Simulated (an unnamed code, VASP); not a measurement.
## P: VASP beside the unnamed code

Aim: how closely do two programs agree when they are given the same cell, functional and k mesh? The cell is taken from a series of runs on this material, whose earlier steps may have relaxed, scaled, displaced or heated it; both programs get it as it stands.

Method: plane waves, with VASP 6.6.1 beside it; PBE with D3(BJ), in the unnamed code.

### 1. Starting point

Symmetry: Cmce, No. 64, orthorhombic system. Conventional cell: a = 3.331 Å, b = 10.057 Å, c = 4.045 Å, α = 90.00°, β = 90.00°, γ = 90.00°. Nearest to P lie 3 P at 2.23 to 2.25 Å.

### 2. The unnamed code: zone-centre phonons, PBE with D3(BJ)

The unnamed code runs on its PAW soft_1 files.

Second derivatives magnify differences that forces hide, and they need a tight electronic threshold.

input.yaml

```yaml
crystal:
  lattice:
    - [1.6655886883, -5.0283294459, 0.0]
    - [1.6655886883, 5.0283294459, 0.0]
    - [0.0, 0.0, 4.0449299049]
  atoms:
    - { symbol: P, position: [0.8916688946, 0.1083311054, 0.0671685461] }
    - { symbol: P, position: [0.6083311054, 0.3916688946, 0.5671685461] }
    - { symbol: P, position: [0.1083311054, 0.8916688946, 0.9328314539] }
    - { symbol: P, position: [0.3916688946, 0.6083311054, 0.4328314539] }
kpoints:
  mp_grid: { grid: [16, 16, 12] }
hamiltonian:
  xc: pbe
  dispersion: d3bj
  pseudopotentials: { kind: paw, paw: { folder: soft_1 } }
scf:
  occupations: { method: methfessel_paxton, width: 0.2 }
output:
  eigenvalues: true
phonons:
  method: dfpt
```

On the command line:

```bash
> dft run input.yaml --threads 4 --pin off --max-ram 16384MiB --backend cpu --events-out ev --progress --plain --runs-dir out
```

Numbers of over 12 decimals in the logs are rounded to 6 here.

The log of the run:

```text
zone centre: on kpoints.mp_grid the ground state, and the responses unless they are solved on pairs of k-points, stand on 826 of the mesh's 3072 k-points, reduced under 2 symmetry operations, with k and −k counted as one. Each operation leaves every solved displacement unchanged or reverses it
Engine: dft, x86_64-unknown-linux-gnu
Pseudopotentials: kind: paw
Pseudopotential: P, paw, valence charge 5, recommended cutoff 420 eV (normal), soft_1/P.paw
Functional definition: PBE
  parameter kappa = 0.804
  parameter beta = 0.066725
  exchange = pbe_x(kappa = kappa, mu = beta*pi^2/3)
  correlation = pbe_c(beta = beta)
Crystal: 4 atoms, lattice volume = 67.754 Å³
Basis set: ecut = 420 eV, 1321 PW (Γ), exchange–correlation on 72×72×60 points (8 copies of the dense FFT grid, shifted against one another)
Bands: 14, of which v1, the nominal top of the filled ones, is band 10 counted from 1 (9 counted from 0)
Symmetry: 8 space group operations
k-points: 826 of 3072 (irreducible under 2 space group operations, time reversal used)
Non-local potential: P, projectors of the file, l = 0: 2, l = 1: 2, l = 2: 1
PAW form: soft (Blöchl's): semilocal exchange-correlation on the pseudo side does not see the compensation charge
PAW one-centre angular grid: P, 110 points (default); XC on 64 Gauss nodes
Initial density: superposition of atomic densities (chi_scale 0.1, normalization cell)
Initial wavefunctions: pseudopotential atomic-orbital guess
Functional: x = pbe(κ = 0.804, μ = 0.219515), c = pbe(β = 0.066725)
SCF iter   1: F=—  HF=-3024.282623 eV  |F-HF|=—  |Δ(HF+E_count)|=         —  Δρ=3.99e-2  dr2=6.78e-1  ethr=3.10e-3  ⟨swp⟩=7.1  Hψ=87417  notcnv=0
preconditioner: auto → Kerker (q_TF=auto, 2.226 Å⁻¹)  [metal: Δε(μ)=0.060 eV  Ē_g=9.166 eV  σ=0.200 eV  W_gap=0.25  n_scr=12 (ndim 8)  ℏωp=20.2 eV  f_vac=0.000  D(μ)=0.20/eV (n_scr^D=0)]
SCF iter   2: F=—  HF=-3024.193278 eV  |F-HF|=—  |Δ(HF+E_count)|=   8.93e-2  S|Δr|=    0.00e0  Δρ=2.38e-2  dr2=2.52e-1  ethr=3.10e-3  ⟨swp⟩=7.5  Hψ=123149  notcnv=0
automatic band count: the SCF goes on with 18 bands, as 14 were too few: they end inside the smearing window of the response
SCF iter   3: F=—  HF=-3024.145900 eV  |F-HF|=—  |Δ(HF+E_count)|=   4.74e-2  S|Δr|=    0.00e0  Δρ=1.71e-3  dr2=2.28e-3  ethr=1.26e-3  ⟨swp⟩=1.0  Hψ=21525  notcnv=0
SCF iter   4: F=—  HF=-3024.147066 eV  |F-HF|=—  |Δ(HF+E_count)|=   1.17e-3  S|Δr|=    0.00e0  Δρ=6.24e-4  dr2=1.46e-4  ethr=1.14e-5  ⟨swp⟩=2.1  Hψ=21686  notcnv=0
SCF iter   5: F=—  HF=-3024.147174 eV  |F-HF|=—  |Δ(HF+E_count)|=   1.08e-4  S|Δr|=    0.00e0  Δρ=1.40e-4  dr2=1.36e-5  ethr=7.28e-7  ⟨swp⟩=2.3  Hψ=19786  notcnv=0
SCF iter   6: F=—  HF=-3024.147178 eV  |F-HF|=—  |Δ(HF+E_count)|=   4.04e-6  S|Δr|=    0.00e0  Δρ=2.22e-5  dr2=3.14e-7  ethr=6.79e-8  ⟨swp⟩=2.3  Hψ=20654  notcnv=0
SCF iter   7: F=—  HF=-3024.147178 eV  |F-HF|=—  |Δ(HF+E_count)|=   7.25e-8  S|Δr|=    0.00e0  Δρ=3.56e-6  dr2=1.19e-8  ethr=1.57e-9  ⟨swp⟩=2.4  Hψ=20597  notcnv=0
SCF iter   8: F=—  HF=-3024.147178 eV  |F-HF|=—  |Δ(HF+E_count)|=   3.63e-9  S|Δr|=    0.00e0  Δρ=7.24e-7  dr2=7.49e-10  ethr=5.96e-11  ⟨swp⟩=2.4  Hψ=20857  notcnv=0
SCF iter   9: F=—  HF=-3024.147178 eV  |F-HF|=—  |Δ(HF+E_count)|=  2.46e-11  S|Δr|=    0.00e0  Δρ=1.78e-7  dr2=4.74e-11  ethr=3.74e-12  ⟨swp⟩=2.6  Hψ=20111  notcnv=0
SCF iter  10: F=-3024.147178 eV  HF=-3024.147178 eV  |F-HF|=0.00e0  |Δ(HF+E_count)|=  5.46e-12  S|Δr|=    0.00e0  Δρ=3.23e-8  dr2=7.19e-13  ethr=1.00e-12  ⟨swp⟩=13.6  Hψ=96768  notcnv=0
SCF 1 converged in 10 iterations: F = -3024.147178 eV  dr2 = 7.19e-13
  greatest PAW one-centre occupation: 0.809 electrons in one spin orbital (limit 2), on the P atom at site 3 (counted from 0), in its partial waves of l = 0
DFPT response loops at Γ: preconditioner auto → Kerker (q_TF=auto, 2.226 Å⁻¹) (partly filled bands, converged f_vac=0.000); β = 1.00, the filter's whole step (`scf.mixing.beta` (0.50) is not read by the response loops under this deck's `scf.mixing.preconditioner`; to damp them name `kerker` or `kerker_dos`, under which they read `scf.mixing.beta`, and type it under 1.00, their step now; both keys bind the ground state too); Broyden in place of MSR1
SCF converged after 10 iterations
Stability not checked: this state was not tested for a lower state beside it, because cold or Methfessel-Paxton smearing, or corrected tetrahedra, fill the levels in a way that the test cannot read (fill_not_monotonic; see scf.lower_state_search)
Free energy (F): -3024.147178 eV
Harris-Foulkes:  -3024.147178 eV  (|F-HF|=0.00e0)
Internal energy: -3024.148398 eV  (E = F + TS)
E sigma→0 (E₀):  -3024.147483 eV
Entropy (-TS):   0.001220 eV (0.305 meV/atom)
Fermi energy:    9.054391 eV
Step filling:    the computed levels leave a gap of 0.0152 eV = 0.1 smearing widths at the electron count; against every level under it full and every level over it empty, smearing changes F+E_penalty+E_count by +0.215 meV and its σ→0 estimate by -0.090 meV
--- Per-component energies (eV) ---
  E_band       = 44.449880
  E_kinetic    = 276.350371
  E_local      = -188.174990  (includes V_loc(G=0)·N_el)
  E_nonlocal   = 130.403642
  E_hartree    = 50.805514
  E_xc         = -292.143742
  E_vxc        = -244.951632  (∫ρ·V_xc dr)
  E_paw        = -2232.617890  (= ΣΔE_a)
  E_vpaw       = -30.788542  (= ΣTr[D̂ρ^β])
  E_aug_tail   = -0.000001  (compensation charges beyond the density's cutoff)
  E_ewald      = -767.110976
  E_disp       = -1.660326  (pairwise vdW)
  E_smearing   = 0.001220  (= −TS)
  E_closure    = -0.000000  (closes the sum)
  Σ components = -3024.147178   (vs F -3024.147178, Δ=0.00e0)
--- Band table (eV; the first three rows and the last of 826) ---
  k-point 0: bands = [... 6 lower, 5.0439, 6.1827, 6.2182, 7.6938, 10.2760, 10.2836, 10.8650, 12.7030, ... 4 higher]
  k-point 1: bands = [... 6 lower, 4.8640, 6.2297, 6.7587, 7.4169, 10.1133, 10.8076, 10.8543, 12.4492, ... 4 higher]
  k-point 2: bands = [... 6 lower, 4.9792, 6.2556, 6.8181, 7.6281, 10.2585, 10.7658, 11.5135, 11.9078, ... 4 higher]
  k-point 825: bands = [... 6 lower, 6.6798, 6.6798, 7.9343, 7.9343, 10.2684, 10.2684, 11.6339, 11.6339, ... 4 higher]
--- Phonons (Γ-DFPT): 3 representative perturbations + reference, on 826 of 3072 k-points (Σ response iterations 9) ---
  k mesh reduced under 2 symmetry operations, with k and −k counted as one. Each operation leaves every solved displacement unchanged or reverses it
  ASR residual: 8.449e-6 → 0.000e0 eV/Å²; symmetrization residual: 6.069e-7 eV/Å²
  pairwise dispersion correction: d3bj (s6 = 1.0, s8 = 0.7875, a1 = 0.4289, a2_bohr = 4.4407), with the weights of each atom's references fixed at the reference crystal's, and the forces and stress that the weights' published response gives there kept as a pressure on the atom's counted neighbours (hamiltonian.dispersion)
  ASR residual per site (eV/Å²): 8.45e-6 8.45e-6 8.45e-6 8.45e-6
  Γ frequencies (cm⁻¹): 0.00 0.00 0.00 74.35 178.01 213.53 370.06 393.49 413.48 417.01 441.77 459.13
  non-analytic LO–TO correction: not included (Born effective charges unavailable; polar crystals: no LO–TO splitting at Γ)
```

Run time: 40 s. Hardware: 4 threads of Intel Xeon 6975P-C (Granite Rapids), shared host; peak memory 2.6 GiB.

In the SCF lines HF is the Harris–Foulkes energy and dr2 the Hartree energy of the density residual, in eV; the loop may stop once dr2 is under the threshold and the program's other checks hold. Hψ counts applications of the Hamiltonian.

(Part 1 of 2 ends here.)

[Lines on the potential files, build, host, timing and source positions are cut from VASP's logs without a mark.]

[Logs are printed without paths, hosts, clocks, repeated set-up lines and the standing remarks that a program may print on its own settings, such as how far it seeks lower states.]

[Hosts, paths, dates, database ids (printed as entryN), source tags and the programs' standing remarks are cut or masked in the printed files.]

[VASP runs that did not converge can be left out without a line of their own.]
